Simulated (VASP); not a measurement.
# EuGe2 (P-3m1) in VASP: notebook

EuGe2 is run at these levels: LDA; tasks: single point.

Everything below comes from runs of VASP 6.6.1. Logs are shortened: lines on timing, memory, paths and dates and some standing lists are left out, and cuts for length are marked.

### 1 The cell of the first run

The structure is trigonal, space group P-3m1 (No. 164). Conventional cell: a = 4.695 Å, b = 4.695 Å, c = 4.622 Å, α = 90.00°, β = 90.00°, γ = 120.00°. Within 4.6 Å of Eu (site symmetry -3m) lie 12 Ge at 3.52 to 3.61 Å. Within 3.6 Å of Ge (site symmetry 3m) lie 3 Ge at 2.71 Å and 3 Eu at 3.52 Å.

### 2 Single point, LDA, collinear spin, ferromagnetic start (volume scaled by 1.25)

INCAR reads:

```
SYSTEM = EuGe2
ALGO = Normal ; EDIFF = 1E-6
ENCUT = 520 ; GGA = CA
ISIF = 2 ; ISMEAR = -1
ISPIN = 2 ; LASPH = .True.
LCHARG = .False. ; LMAXMIX = 6
LORBIT = 11 ; LREAL = .False.
LWAVE = .False. ; MAGMOM = 7 0 0
NBANDS = 34 ; NELM = 150
PREC = Accurate ; SIGMA = 0.03
```

KPOINTS reads:

```
k-points
0
Gamma
  8 8 7
  0 0 0
```

POSCAR reads:

```
EuGe2
1.0
    4.6947845235      0.0000000000      0.0000000000
   -2.3473922617      4.0658026626      0.0000000000
    0.0000000000      0.0000000000      4.6219381809
Eu Ge
1 2
Direct
    0.0000000000      0.0000000000      0.0000000000
    0.6666666667      0.3333333333      0.5157329300
    0.3333333333      0.6666666667      0.4842670700
```

Potentials or basis: VASP PAW PBE potentials, release 64 (Eu, Ge_d).

Started as:

```bash
cat potpaw_PBE.64/Eu/POTCAR potpaw_PBE.64/Ge_d/POTCAR > POTCAR
mpirun -np 1 vasp_std > vasp.out
```

OUTCAR:

```text
SYSTEM = EuGe2
   EDIFF = 1E-6
   ENCUT = 520
   GGA = CA
   ISIF = 2
   ISMEAR = -1
   ISPIN = 2
   LASPH = .True.
   LORBIT = 11
   LREAL = .False.
   NELM = 150
   PREC = Accurate

 ion  position               nearest neighbor table
   1  0.000  0.000  0.000-
   2  0.667  0.333  0.516-   3 2.71   3 2.71   3 2.71
   3  0.333  0.667  0.484-   2 2.71   2 2.71   2 2.71

  LATTYP: Found a hexagonal cell.
 ALAT       =     4.6947845235
 C/A-ratio  =     0.9844835600

  Lattice vectors:

 A1 = (   4.6947845235,   0.0000000000,   0.0000000000)
 A2 = (  -2.3473922617,   4.0658026626,   0.0000000000)
 A3 = (   0.0000000000,   0.0000000000,   4.6219381809)

Analysis of symmetry for initial positions (statically):
=====================================================================
 Subroutine PRICEL returns:
 Original cell was already a primitive cell.

 Routine SETGRP: Setting up the symmetry group for a
 hexagonal supercell.

 Subroutine GETGRP returns: Found 12 space group operations
 (whereof 12 operations were pure point group operations)
 out of a pool of 24 trial point group operations.

The static configuration has the point symmetry D_3d.

Analysis of symmetry for dynamics (positions and initial velocities):
=====================================================================
 Subroutine PRICEL returns:
 Original cell was already a primitive cell.

 Routine SETGRP: Setting up the symmetry group for a
 hexagonal supercell.

 Subroutine GETGRP returns: Found 12 space group operations
 (whereof 12 operations were pure point group operations)
 out of a pool of 24 trial point group operations.

The dynamic configuration has the point symmetry D_3d.

Analysis of structural, dynamic, and magnetic symmetry:
=====================================================================
 Subroutine PRICEL returns:
 Original cell was already a primitive cell.

 Routine SETGRP: Setting up the symmetry group for a
 hexagonal supercell.

 Subroutine GETGRP returns: Found 12 space group operations
 (whereof 12 operations were pure point group operations)
 out of a pool of 24 trial point group operations.

The overall configuration has the point symmetry D_3d.

 Subroutine INISYM returns: Found 12 space group operations
 (whereof 12 operations are pure point group operations),
 and found     1 'primitive' translations

----------------------------------------------------------------------------------------

                                     Primitive cell

  volume of cell :      88.2239

  direct lattice vectors                    reciprocal lattice vectors
     4.694784524  0.000000000  0.000000000     0.213002321  0.122976947  0.000000000
    -2.347392262  4.065802663  0.000000000     0.000000000  0.245953895  0.000000000
     0.000000000  0.000000000  4.621938181     0.000000000  0.000000000  0.216359449

  length of vectors
     4.694784524  4.694784523  4.621938181     0.245953895  0.245953895  0.216359449

  position of ions in fractional coordinates (direct lattice)
     0.000000000  0.000000000  0.000000000
     0.666666667  0.333333333  0.515732930
     0.333333333  0.666666667  0.484267070

  ion indices of the primitive-cell ions
   primitive index   ion index
                 1           1
                 2           2
                 3           3

----------------------------------------------------------------------------------------

 KPOINTS: k-points

Automatic generation of k-mesh.
 Grid dimensions read from file:
 generate k-points for:    8    8    7

 Generating k-lattice:

  Cartesian coordinates                     Fractional coordinates (reciprocal lattice)
     0.026625290  0.015372118  0.000000000     0.125000000  0.000000000  0.000000000
     0.000000000  0.030744237  0.000000000     0.000000000  0.125000000  0.000000000
     0.000000000  0.000000000  0.030908493     0.000000000  0.000000000  0.142857143

  Length of vectors
     0.030744237  0.030744237  0.030908493

  Shift w.r.t. Gamma in fractional coordinates (k-lattice)
     0.000000000  0.000000000  0.000000000

 Subroutine IBZKPT returns following result:
 ===========================================

 Found     55 irreducible k-points:

 Following reciprocal coordinates:
            Coordinates               Weight
  0.000000  0.000000  0.000000      1.000000
  0.125000 -0.000000  0.000000      6.000000
  0.250000 -0.000000  0.000000      6.000000
  0.375000  0.000000  0.000000      6.000000
  0.500000 -0.000000  0.000000      3.000000
  0.125000  0.125000  0.000000      6.000000
[... 16 lines left out ...]
 -0.125000  0.500000  0.142857     12.000000
  0.250000  0.250000  0.142857     12.000000
 [... further k-points ...]
   k-points           NKPTS =     55   k-points in BZ     NKDIM =     55   number of bands    NBANDS=     34
   number of dos      NEDOS =    301   number of ions     NIONS =      3
   total plane-waves  NPLWV =  46656
   dimension x,y,z NGX =    36 NGY =   36 NGZ =   36
   dimension x,y,z NGXF=    72 NGYF=   72 NGZF=   72
   ions per type =               1   2
   NGX,Y,Z   is equivalent  to a cutoff of  12.75, 12.75, 12.95 a.u.
   NGXF,Y,Z  is equivalent  to a cutoff of  25.50, 25.50, 25.90 a.u.
 SYSTEM =  EuGe2
   PREC   = accura    normal or accurate (medium, high low for compatibility)
   ISTART =      0    job   : 0-new  1-cont  2-samecut
   ICHARG =      2    charge: 1-file 2-atom 10-const
   ISPIN  =      2    spin polarized calculation?
   LNONCOLLINEAR =      F non collinear calculations
   LSORBIT =      F    spin-orbit coupling
   LASPH  =      T    aspherical Exc in radial PAW
   ENCUT  =  520.0 eV  38.22 Ry    6.18 a.u.   8.73  8.73  8.59*2*pi/ulx,y,z
   NELM   =    150;   NELMIN=  2; NELMDL= -5     # of ELM steps
   EDIFF  = 0.1E-05   stopping-criterion for ELM
   LREAL  =      F    real-space projection
   EDIFFG = 0.1E-04   stopping-criterion for IOM
   NSW    =      0    number of steps for IOM
   IBRION =     -1    ionic relax: 0-MD 1-quasi-New 2-CG
   NFREE  =      0    steps in history (QN), initial steepest desc. (CG)
   ISIF   =      2    stress and relaxation
   ISYM   =      2    0-nonsym 1-usesym 2-fastsym
   POTIM  = 0.5000    time-step for ionic-motion
   TEBEG  =    0.0;   TEEND  =   0.0 temperature during run
   PSTRESS=    0.0 pullay stress
   NELECT =      45.0000    total number of electrons
   NUPDOWN=      -1.0000    fix difference up-down
   EMIN   =  10.00;   EMAX   =-10.00  energy-range for DOS
   EFERMI =   0.00;   METHOD = LEGACY
   ISMEAR =    -1;   SIGMA  =   0.03  broadening in eV -4-tet -1-fermi 0-gaus
   EFERMI_NEDOS =   21; number of points for ismear=-14 and -15
   IALGO  =     38    algorithm
   IMIX   =      4    mixing-type and parameters
     AMIX     =   0.40;   BMIX     =  1.00
     AMIX_MAG =   1.60;   BMIX_MAG =  1.00
  volume/ion in A,a.u.               =      29.41       198.45
  Fermi-wavevector in a.u.,A,eV,Ry     =   1.308028  2.471814 23.278707  1.710937
  Thomas-Fermi vector in A             =   2.438722
   LORBIT       =     11    0 simple, 1 ext, 2 COOP (PROOUT), +10 PAW based schemes
   GGA     = CA    functional components
   LHFCALC =     F    Hartree Fock is set to
   AEXX    =    0.0000 exact exchange contribution
   IVDW    =     0    specifies the selected vdW correction
   LEPSILON=     F    determine dielectric tensor
   LRPA    =     F    only Hartree local field effects (RPA)
 spin polarized calculation
  energy-cutoff  :      520.00
  volume of cell :       88.22
 maximum number of plane-waves:      2411
 NGX is ok and might be reduce to    36
   NGX = 17   NGY = 17   NGZ = 17

 number of electron      45.0000009 magnetization       6.8817234

 Free energy of the ion-electron system (eV)
  ---------------------------------------------------
  ext. energy  EPLUGINS =         0.00000000
  ---------------------------------------------------
  free energy    TOTEN  =       -22.74858576 eV

  energy without entropy =      -22.74005366  energy(sigma->0) =      -22.74431971

 E-fermi :   2.9000     XC(G=0):  -9.7953

 val. band max:        2.8848609966   @ k =   0.2500   0.1250   0.4286
 cond. band min:       2.9049516501   @ k =  -0.1250   0.3750   0.1429
 fundamental gap:      0.0200906535
 Fermi energy:         2.8999969807

 spin component 1

 k-point     1 :       0.0000    0.0000    0.0000
  band No.  band energies     occupation
      1     -38.3115      1.00000
      2     -21.2465      1.00000
      3     -21.2465      1.00000
      4     -21.2171      1.00000
      5     -21.2066      1.00000
      6     -21.2066      1.00000
[... 26 lines left out ...]
     33       6.4881      0.00000
     34       6.4908      0.00000

 k-point     2 :       0.1250   -0.0000    0.0000
  band No.  band energies     occupation
      1     -38.3112      1.00000
      2     -21.2542      1.00000
      3     -21.2520      1.00000
      4     -21.2204      1.00000
      5     -21.2061      1.00000
      6     -21.2043      1.00000
[... 26 lines left out ...]
     33       6.6529      0.00000
     34       6.8964      0.00000

 k-point     3 :       0.2500   -0.0000    0.0000
  band No.  band energies     occupation
      1     -38.3107      1.00000
      2     -21.2679      1.00000
      3     -21.2641      1.00000
      4     -21.2229      1.00000
      5     -21.2069      1.00000
      6     -21.1997      1.00000
[... 26 lines left out ...]
     33       7.1436      0.00000
     34       7.8598      0.00000
[... 704 lines left out ...]
 k-point    23 :      -0.1250    0.5000    0.1429
  band No.  band energies     occupation
      1     -38.3098      1.00000
      2     -21.2912      1.00000
      3     -21.2652      1.00000
      4     -21.2271      1.00000
      5     -21.2097      1.00000
      6     -21.1909      1.00000
[... 26 lines left out ...]
     33       7.9394      0.00000
     34       8.5910      0.00000

 k-point    24 :       0.2500    0.2500    0.1429
  band No.  band energies     occupation
      1     -38.3098      1.00000
      2     -21.2951      1.00000
      3     -21.2558      1.00000
      4     -21.2327      1.00000
      5     -21.2104      1.00000
      6     -21.1898      1.00000
[... 26 lines left out ...]
     33       7.9298      0.00000
     34       8.2738      0.00000

 [... further k-points ...]

 spin component 2

 k-point     1 :       0.0000    0.0000    0.0000
  band No.  band energies     occupation
      1     -35.5152      1.00000
      2     -21.2509      1.00000
      3     -21.2509      1.00000
      4     -21.2204      1.00000
      5     -21.2101      1.00000
      6     -21.2101      1.00000
[... 26 lines left out ...]
     33       7.2387      0.00000
     34       7.2387      0.00000

 k-point     2 :       0.1250   -0.0000    0.0000
  band No.  band energies     occupation
      1     -35.5149      1.00000
      2     -21.2586      1.00000
      3     -21.2564      1.00000
      4     -21.2240      1.00000
      5     -21.2095      1.00000
      6     -21.2077      1.00000
[... 26 lines left out ...]
     33       7.2167      0.00000
     34       7.5118      0.00000

 k-point     3 :       0.2500   -0.0000    0.0000
  band No.  band energies     occupation
      1     -35.5141      1.00000
      2     -21.2723      1.00000
      3     -21.2684      1.00000
      4     -21.2265      1.00000
      5     -21.2102      1.00000
      6     -21.2030      1.00000
[... 26 lines left out ...]
     33       7.8265      0.00000
     34       8.3331      0.00000
[... 704 lines left out ...]
 k-point    23 :      -0.1250    0.5000    0.1429
  band No.  band energies     occupation
      1     -35.5128      1.00000
      2     -21.2956      1.00000
      3     -21.2695      1.00000
      4     -21.2309      1.00000
      5     -21.2128      1.00000
      6     -21.1941      1.00000
[... 26 lines left out ...]
     33       8.4981      0.00000
     34       8.9361      0.00000

 k-point    24 :       0.2500    0.2500    0.1429
  band No.  band energies     occupation
      1     -35.5128      1.00000
      2     -21.2995      1.00000
      3     -21.2600      1.00000
      4     -21.2366      1.00000
      5     -21.2135      1.00000
      6     -21.1930      1.00000
[... 26 lines left out ...]
     33       8.5420      0.00000
     34       8.8988      0.00000

 [... further k-points ...]
[... 5 lines left out ...]
  --------------------------------------------------------------------------------------
  -------------------------------------------------------------------------------------
  Total       -5.5775617     -5.5775617     -4.9626170     -0.0000000     -0.0000000     -0.0000000
  in kB     -101.2905364   -101.2905364    -90.1229188     -0.0000000     -0.0000000     -0.0000000
  external PRESSURE =     -97.5679972 kB  Pullay stress =       0.0000000 kB

 VOLUME and BASIS-vectors are now :
 -----------------------------------------------------------------------------
  energy-cutoff  :      520.00
  volume of cell :       88.22
      direct lattice vectors                 reciprocal lattice vectors
     4.694784524  0.000000000  0.000000000     0.213002321  0.122976947  0.000000000
    -2.347392262  4.065802663  0.000000000     0.000000000  0.245953895  0.000000000
     0.000000000  0.000000000  4.621938181     0.000000000  0.000000000  0.216359449

 POSITION                                       TOTAL-FORCE (eV/Angst)
 -----------------------------------------------------------------------------------
      0.00000      0.00000      0.00000         0.000000      0.000000      0.000000
      2.34739      1.35527      2.38369        -0.000000     -0.000000     -0.113408
     -0.00000      2.71054      2.23825         0.000000      0.000000      0.113408
 -----------------------------------------------------------------------------------
    total drift:                                0.000000     -0.000000     -0.000000

  FREE ENERGIE OF THE ION-ELECTRON SYSTEM (eV)
  ---------------------------------------------------
  free  energy   TOTEN  =       -22.7485857627 eV

  energy  without entropy=      -22.7400536647  energy(sigma->0) =      -22.74431971

 total charge

# of ion       s       p       d       f       tot
--------------------------------------------------
    1        2.021   5.673   0.260   6.646  14.600
    2        1.204   1.016   9.992   0.000  12.211
    3        1.204   1.016   9.992   0.000  12.211
--------------------------------------------------
tot          4.428   7.704  20.245   6.646  39.023

 magnetization (x)

# of ion       s       p       d       f       tot
--------------------------------------------------
    1       -0.009  -0.090   0.053   6.632   6.586
    2       -0.005  -0.012   0.001   0.000  -0.015
    3       -0.005  -0.012   0.001   0.000  -0.015
--------------------------------------------------
tot         -0.019  -0.113   0.056   6.632   6.556
```

Wall time 9.2 min (1 thread of Intel Xeon 8259CL, shared host); peak memory 0.39 GiB.

Results:

* Free energy: -22.7486 eV
* Pressure: -9.8 GPa
* Largest force: 0.113 eV/Å
* Net moment: 6.88 μB per cell
* Site moments: Eu +6.59; Ge -0.01 μB
* Valence electrons inside the program's atomic spheres: Eu 14.60; Ge 12.21

Forces on the atoms (eV/Å):
```
Eu   0.000  0.000  0.000
Ge   0.000  0.000 -0.113
Ge   0.000  0.000  0.113
```

Caveat: the PAW data sets were made with another functional, which shifts forces and pressure a little; spin-orbit coupling is left out, which moves the levels of the heavy elements; without U or exact exchange the f levels are misplaced, which can shift volumes. The state reached can hang on the start; a lower one may exist.

(Part 1 of 2 ends here.)
